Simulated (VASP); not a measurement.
# TiSb2 with LDA: from relaxation to properties, part 2 of 7

Aim: relax TiSb2 with LDA, compute its properties on that cell and hold them against experiment. The start is a cell from a database of measured crystal structures.

VASP 6.6.1, plane waves and PAW; the level of theory is named at each step.

Still holding for the runs below: The k-mesh is coarse for a metal.

So far. Step 2 (Relaxing cell and atoms (LDA)): It ends with forces under 0.001 eV/Å and a pressure of -0.01 GPa. The volume lies -4.7 % from that of the database's start, which holds the thermal and zero-point expansion of its experiment. LDA is known to overbind.

### 3. Second relaxation

Level of this step: LDA; plane waves and PAW (Ti_sv, Sb) (VASP).

The basis stayed that of the start cell while the cell moved. A rerun from the cell reached resets it; the error of the finite cutoff stays.

Contents of INCAR:

```
SYSTEM = TiSb2
PREC = Accurate
ENCUT = 400
EDIFF = 1E-06
NELM = 100
ISMEAR = 0
SIGMA = 0.05
LREAL = .FALSE.
ALGO = Normal
GGA = CA
NBANDS = 28
LASPH = .TRUE.
LORBIT = 11
LWAVE = .FALSE.
LCHARG = .FALSE.
KPAR = 4
IBRION = 2
NSW = 60
ISIF = 3
EDIFFG = -0.01
```

Contents of POSCAR:

```
TiSb2
1.0
   -3.2874838596      3.2874838596      2.8436838555
    3.2874838596     -3.2874838596      2.8436838555
    3.2874838596      3.2874838596     -2.8436838555
Ti Sb
2 4
Direct
    0.2500000000      0.2500000000      0.0000000000
    0.7500000000      0.7500000000      0.0000000000
    0.6533027737      0.1533027737      0.8066055473
    0.1533027737      0.3466972263      0.5000000000
    0.3466972263      0.8466972263      0.1933944527
    0.8466972263      0.6533027737      0.5000000000
```

Contents of KPOINTS:

```
Automatic mesh
0
Gamma
5 5 5
0 0 0
```

Potentials, in the order of the species: Ti_sv and Sb (LDA family, release 64).

The run is started by

```sh
$ mpirun -np 4 vasp_std
```

The program printed:

```text
[... set-up lines as in an earlier step ...]
 entering main loop
       N       E                     dE             d eps       ncg     rms          rms(c)
DAV:   1     0.389387873059E+03    0.38939E+03   -0.16892E+04  1048   0.127E+03
DAV:   2     0.800667089734E+01   -0.38138E+03   -0.37265E+03  1080   0.382E+02
DAV:   3    -0.370745939511E+02   -0.45081E+02   -0.44282E+02  1644   0.119E+02
DAV:   4    -0.413437352494E+02   -0.42691E+01   -0.42504E+01  1568   0.312E+01
DAV:   5    -0.415930678021E+02   -0.24933E+00   -0.24927E+00  1440   0.613E+00    0.146E+01
DAV:   6    -0.404887392870E+02    0.11043E+01   -0.30344E+01  1436   0.343E+01    0.776E+00
DAV:   7    -0.394203821979E+02    0.10684E+01   -0.11238E+01  1412   0.199E+01    0.508E+00
DAV:   8    -0.392793630683E+02    0.14102E+00   -0.97938E-01  1280   0.689E+00    0.658E-01
DAV:   9    -0.392785724484E+02    0.79062E-03   -0.51242E-02  1492   0.174E+00    0.449E-01
DAV:  10    -0.392779784607E+02    0.59399E-03   -0.82465E-03  1536   0.791E-01    0.879E-02
DAV:  11    -0.392778941650E+02    0.84296E-04   -0.12440E-03  1368   0.268E-01    0.546E-02
DAV:  12    -0.392778855968E+02    0.85682E-05   -0.11221E-04  1524   0.624E-02    0.553E-03
DAV:  13    -0.392778857913E+02   -0.19448E-06   -0.38164E-06  1172   0.102E-02
   1 F= -.39277886E+02 E0= -.39276935E+02  d E =-.392779E+02
 curvature:   0.00 expect dE= 0.000E+00 dE for cont linesearch  0.000E+00
 trial: gam= 0.00000 g(F)=  0.205E-08 g(S)=  0.199E-04 ort = 0.000E+00 (trialstep = 0.100E+01)
 search vector abs. value=  0.199E-04
 reached required accuracy - stopping structural energy minimisation
```

The job ended after 12 s (4 MPI ranks of Intel Xeon Platinum 8259CL at 2.50GHz (Skylake/Cascade Lake), shared host; peak memory 0.74 GiB).

Parts of OUTCAR (step 3):

```text
  LATTYP: Found a body centered tetragonal cell.
 ALAT       =     6.5749677192
 C/A-ratio  =     0.8650031382

 Found     18 irreducible k-points:

   ENCUT  =  400.0 eV  29.40 Ry    5.42 a.u.   8.89  8.89  8.89*2*pi/ulx,y,z

   NELECT =      44.0000    total number of electrons

 E-fermi :  10.3263

 k-point     1 :       0.0000    0.0000    0.0000
  band No.  band energies     occupation
    ...
     18       7.1258      2.00000
     19       7.1258      2.00000
     20       7.7808      2.00000
     21       8.5087      2.00000
     22       9.3028      2.00000
     23      10.6662      0.00000
     24      11.0449      0.00000
     25      11.7604      0.00000
     26      11.7604      0.00000
     27      12.0812      0.00000
    ...

 k-point     2 :       0.2000   -0.0000    0.0000
  band No.  band energies     occupation
    ...
     18       7.5557      2.00000
     19       7.8916      2.00000
     20       8.4237      2.00000
     21       8.4494      2.00000
     22       9.3612      2.00000
     23      11.0161      0.00000
     24      11.0898      0.00000
     25      11.5027      0.00000
     26      11.5424      0.00000
     27      12.1907      0.00000
    ...

  Total       -0.0288430     -0.0288430     -0.0284781      0.0000000      0.0000000      0.0000000
  in kB       -0.3759084     -0.3759084     -0.3711525      0.0000000      0.0000000      0.0000000
  external PRESSURE =      -0.3743231 kB  Pullay stress =       0.0000000 kB

  energy-cutoff  :      400.00
  volume of cell :      122.93
      direct lattice vectors                 reciprocal lattice vectors
    -3.287483860  3.287483860  2.843683856     0.000000000  0.152092001  0.175828266
     3.287483860 -3.287483860  2.843683856     0.152092001  0.000000000  0.175828266
     3.287483860  3.287483860 -2.843683856     0.152092001  0.152092001  0.000000000

 POSITION                                       TOTAL-FORCE (eV/Angst)
 -----------------------------------------------------------------------------------
      0.00000      0.00000      1.42184         0.000000     -0.000000     -0.000000
      0.00000      0.00000      4.26553         0.000000     -0.000000     -0.000000
      1.00796      4.29544      0.00000        -0.000073     -0.000073     -0.000000
      2.27952      1.00796      0.00000         0.000073     -0.000073      0.000000
      2.27952     -1.00796      2.84368         0.000073      0.000073      0.000000
      1.00796      2.27952      2.84368        -0.000073      0.000073     -0.000000
 -----------------------------------------------------------------------------------
    total drift:                                0.000000     -0.000000      0.000000

  FREE ENERGIE OF THE ION-ELECTRON SYSTEM (eV)
  ---------------------------------------------------
  free  energy   TOTEN  =       -39.2778857913 eV

  energy  without entropy=      -39.2759850282  energy(sigma->0) =      -39.27693541

 total charge
# of ion       s       p       d       tot
------------------------------------------
    1        2.163   6.111   2.066  10.340
    2        2.163   6.111   2.066  10.340
    3        1.162   1.289   0.055   2.506
    4        1.162   1.289   0.055   2.506
    5        1.162   1.289   0.055   2.506
    6        1.162   1.289   0.055   2.506
--------------------------------------------------
tot          8.974  17.378   4.351  30.704

[... 5 parts as in an earlier step ...]

[... 7 further parts left out ...]
```

Little changed from the start: no atom moved by 0.005 Å and no cell edge by 0.1 %.

Numbers from this step:

```
pressure                        : -0.03743 GPa
SCF cycles over all ionic steps : 13
```

It ends with forces under 0.001 eV/Å and a pressure of -0.04 GPa. The volume moved by under 0.01 %: the run met its threshold at the first step.

### 4. Density, ELF and potential (LDA)

A single point on the relaxed cell gives a clean self-consistent state, with density, ELF and potential written out.

Changes to INCAR since step 3:

```diff
@@ -14,7 +14,5 @@
 LWAVE = .FALSE.
-LCHARG = .FALSE.
-KPAR = 4
-IBRION = 2
-NSW = 60
-ISIF = 3
-EDIFFG = -0.01
+LCHARG = .TRUE.
+ISIF = 2
+LELF = .TRUE.
+LVHAR = .TRUE.
```

POSCAR is that of step 3.

KPOINTS is that of step 3.

The run is started by

```sh
$ mpirun -np 4 vasp_std
```

The program printed:

```text
[banner, memory and clock lines left out]
running    4 mpi-ranks, on    1 nodes
 distrk:  each k-point on    4 cores,    1 groups
 distr:  one band on    1 cores,    4 groups

 POSCAR found type information on POSCAR TiSb
 POSCAR found :  2 types and       6 ions
 LDA part: xc-table for (Slater(with rela. corr.)+CA(PZ))
 , standard interpolation
 POSCAR, INCAR and KPOINTS ok, starting setup
 FFT: planning ... GRIDC
 FFT: planning ... GRID_SOFT
 FFT: planning ... GRID
 WAVECAR not read
 entering main loop
       N       E                     dE             d eps       ncg     rms          rms(c)
DAV:   1     0.389387873061E+03    0.38939E+03   -0.16892E+04  1048   0.127E+03
DAV:   2     0.800667089675E+01   -0.38138E+03   -0.37265E+03  1080   0.382E+02
DAV:   3    -0.370745939514E+02   -0.45081E+02   -0.44282E+02  1644   0.119E+02
DAV:   4    -0.413437352477E+02   -0.42691E+01   -0.42504E+01  1568   0.312E+01
DAV:   5    -0.415930678023E+02   -0.24933E+00   -0.24927E+00  1440   0.613E+00    0.146E+01
DAV:   6    -0.404887392878E+02    0.11043E+01   -0.30344E+01  1436   0.343E+01    0.776E+00
DAV:   7    -0.394203821978E+02    0.10684E+01   -0.11238E+01  1412   0.199E+01    0.508E+00
DAV:   8    -0.392793630677E+02    0.14102E+00   -0.97938E-01  1280   0.689E+00    0.658E-01
DAV:   9    -0.392785724493E+02    0.79062E-03   -0.51242E-02  1492   0.174E+00    0.449E-01
DAV:  10    -0.392779784601E+02    0.59399E-03   -0.82465E-03  1536   0.791E-01    0.879E-02
DAV:  11    -0.392778941649E+02    0.84295E-04   -0.12440E-03  1368   0.268E-01    0.546E-02
DAV:  12    -0.392778855967E+02    0.85682E-05   -0.11221E-04  1524   0.624E-02    0.553E-03
DAV:  13    -0.392778857911E+02   -0.19444E-06   -0.38164E-06  1172   0.102E-02
   1 F= -.39277886E+02 E0= -.39276935E+02  d E =-.190076E-02
```

Run time: 12 s. Hardware: 4 MPI ranks; peak memory 0.53 GiB.

From OUTCAR (step 4):

```text
 Found     18 irreducible k-points:

   NELECT =      44.0000    total number of electrons

 E-fermi :  10.3263

  Total       -0.0288429     -0.0288429     -0.0284781      0.0000000      0.0000000      0.0000000
  in kB       -0.3759081     -0.3759081     -0.3711524      0.0000000      0.0000000      0.0000000
  external PRESSURE =      -0.3743229 kB  Pullay stress =       0.0000000 kB

 POSITION                                       TOTAL-FORCE (eV/Angst)
 -----------------------------------------------------------------------------------
      0.00000      0.00000      1.42184         0.000000     -0.000000     -0.000000
      0.00000      0.00000      4.26553         0.000000     -0.000000     -0.000000
      1.00796      4.29544      0.00000        -0.000073     -0.000073      0.000000
      2.27952      1.00796      0.00000         0.000073     -0.000073     -0.000000
      2.27952     -1.00796      2.84368         0.000073      0.000073      0.000000
      1.00796      2.27952      2.84368        -0.000073      0.000073     -0.000000
 -----------------------------------------------------------------------------------
    total drift:                                0.000000     -0.000000      0.000000

  FREE ENERGIE OF THE ION-ELECTRON SYSTEM (eV)
  ---------------------------------------------------
  free  energy   TOTEN  =       -39.2778857911 eV

  energy  without entropy=      -39.2759850281  energy(sigma->0) =      -39.27693541

[... 17 parts as in an earlier step ...]
```

This step gave:

```
SCF cycles : 13
```

Valence electrons inside each PAW sphere by angular momentum. Sphere charges, by row:

| atom | s (e) | p (e) | d (e) | tot (e) |
| --- | --- | --- | --- | --- |
| Ti1 | 2.163 | 6.111 | 2.066 | 10.34 |
| Ti2 | 2.163 | 6.111 | 2.066 | 10.34 |
| Sb3 | 1.162 | 1.289 | 0.055 | 2.506 |
| Sb4 | 1.162 | 1.289 | 0.055 | 2.506 |
| Sb5 | 1.162 | 1.289 | 0.055 | 2.506 |
| Sb6 | 1.162 | 1.289 | 0.055 | 2.506 |

ELF in the ab plane of the conventional cell at fractional z = 0.000, with atoms of Sb within 0.2 Å of it. It is the smooth field of the valence electrons, not physical close to the nuclei.

Ten even steps from '_' (0.12) to '@' (0.83), each cell a mean:
```
------==++++++##%%@@@@%%@@@@@@##==--
--====--::....--##@@%%####@@@@%%==--
**%%%%##==..__..++%%%%****%%@@%%==--
%%@@@@@@##==....++%%@@####%%%%**--==
@@@@@@%%@@##==::++%%@@@@@@%%**::..++
%%%%####%%@@##--==##@@@@%%**::__..++
%%%%**##@@@@%%==--==****++::____::**
@@@@%%%%@@@@%%==------------::--++##
@@@@%%%%@@%%**----------++######%%@@
@@##**++++==----------++%%@@@@%%@@@@
%%++::....--======----**@@@@%%##%%@@
##--____::**%%%%##==--**@@@@##**##%%
##::__::**%%@@@@@@**--==##@@%%##%%@@
##--::**%%%%%%@@@@##::..==##@@@@@@@@
++--++%%@@##**##@@##--__..==##@@@@%%
----**@@@@##**##%%##==____..==****++
----**@@@@@@%%%%@@%%**==--::--------
----==##%%%%%%@@@@@@%%######**==----
```
Columns run along a (6.6 Å), rows up along b (6.6 Å), edges of the conventional cell, whose origin can differ from the input's. Atoms in or near the plane, at fractional coordinates: Sb at (0.15, 0.65), Sb at (0.35, 0.15), Sb at (0.85, 0.35), Sb at (0.65, 0.85).

Electrostatic potential energy in the ab plane of the conventional cell at fractional z = 0.000, with atoms of Sb within 0.2 Å of it. With pseudopotentials it is smooth inside the atoms' cores, unlike the true potential.

Values in eV, 10 rows by 16 columns, each cell a mean:
```
 -1   0   1   1   0  -1  -1  -2 -15 -48 -68 -57 -22  -3   0   0
 -1  -4  -7  -5  -1   1   1  -3 -32 -79 -93 -88 -47  -7   1   1
-16 -51 -72 -62 -25  -3   1   0  -9 -35 -53 -44 -16  -2   1  -1
-31 -79 -93 -87 -46  -7   0   1   0  -1  -2  -1   0   1   1  -3
 -9 -32 -48 -39 -13  -2   0  -1  -1   0   1   0  -2  -5  -4  -3
 -4  -1  -1  -1   1   1   1   0   0   0  -1 -11 -45 -67 -59 -27
 -8   0   1   0  -3  -7  -5  -2   1   1  -2 -25 -77 -93 -89 -54
 -2   1  -1 -13 -50 -71 -63 -30  -4   1   0  -8 -34 -53 -45 -19
  1   1  -2 -25 -76 -93 -88 -53  -8   0   1   1  -1  -2  -2  -1
 -1   0   0  -6 -30 -48 -41 -17  -4  -3  -5  -4  -1   1   0  -1
```
Columns run along a (6.6 Å; values clipped at the 3rd and 97th percentile), rows up along b (6.6 Å), edges of the conventional cell, whose origin can differ from the input's. Atoms in or near the plane, at fractional coordinates: Sb at (0.15, 0.65), Sb at (0.35, 0.15), Sb at (0.85, 0.35), Sb at (0.65, 0.85).

Valence density in the ab plane of the conventional cell at fractional z = 0.000, with atoms of Sb within 0.2 Å of it. It is the smooth field of the valence electrons, not physical close to the nuclei.

Ten even steps from '_' (-0.30 e/Å³) to '@' (0.41 e/Å³), each cell a mean:
```
####******######%%@@@@@@@@@@@@######
######**********##@@%%====%%@@%%##**
##%%%%##**++++**##@@**....##@@%%****
%%@@@@@@%%**++**##@@%%====%%@@##****
@@@@####@@%%******%%@@@@@@@@##****##
@@##::::##@@##****##@@@@%%##**++++##
@@##::::##@@%%##**########**++++**##
@@@@####@@@@%%########**********##%%
@@@@@@@@@@%%##########**####%%%%%%@@
@@%%######******########%%@@@@%%@@@@
%%##**++******##########@@@@**==**@@
%%**++++**##%%%%####**##@@@@--__==%%
%%**++**##@@@@@@@@##****%%@@**--**@@
##****##@@%%##%%@@##******%%@@@@@@@@
##**##%%@@==..==@@%%**++++**%%@@@@%%
****##@@@@==..==@@%%**++++****######
######@@@@%%**%%@@%%##**********####
########%%@@@@@@@@@@%%%%%%##########
```
Columns run along a (6.6 Å), rows up along b (6.6 Å), edges of the conventional cell, whose origin can differ from the input's. Atoms in or near the plane, at fractional coordinates: Sb at (0.15, 0.65), Sb at (0.35, 0.15), Sb at (0.85, 0.35), Sb at (0.65, 0.85).

In this run the pressure is -0.04 GPa, small enough to go on.

(Continued in part 3 of 7.)

[Lines on the potential files, build, host, timing and source positions are cut from VASP's logs without a mark.]

[Logs are printed without paths, hosts, clocks, repeated set-up lines and the standing remarks that a program may print on its own settings, such as how far it seeks lower states.]

[Hosts, paths, dates, database ids (printed as entryN), source tags and the programs' standing remarks are cut or masked in the printed files.]

[A measured line is paired with the nearest computed mode of its activity, which favours agreement.]

[In band tables of VASP the shares of atoms and orbitals are scaled to a sum of 1 inside the atoms' spheres.]
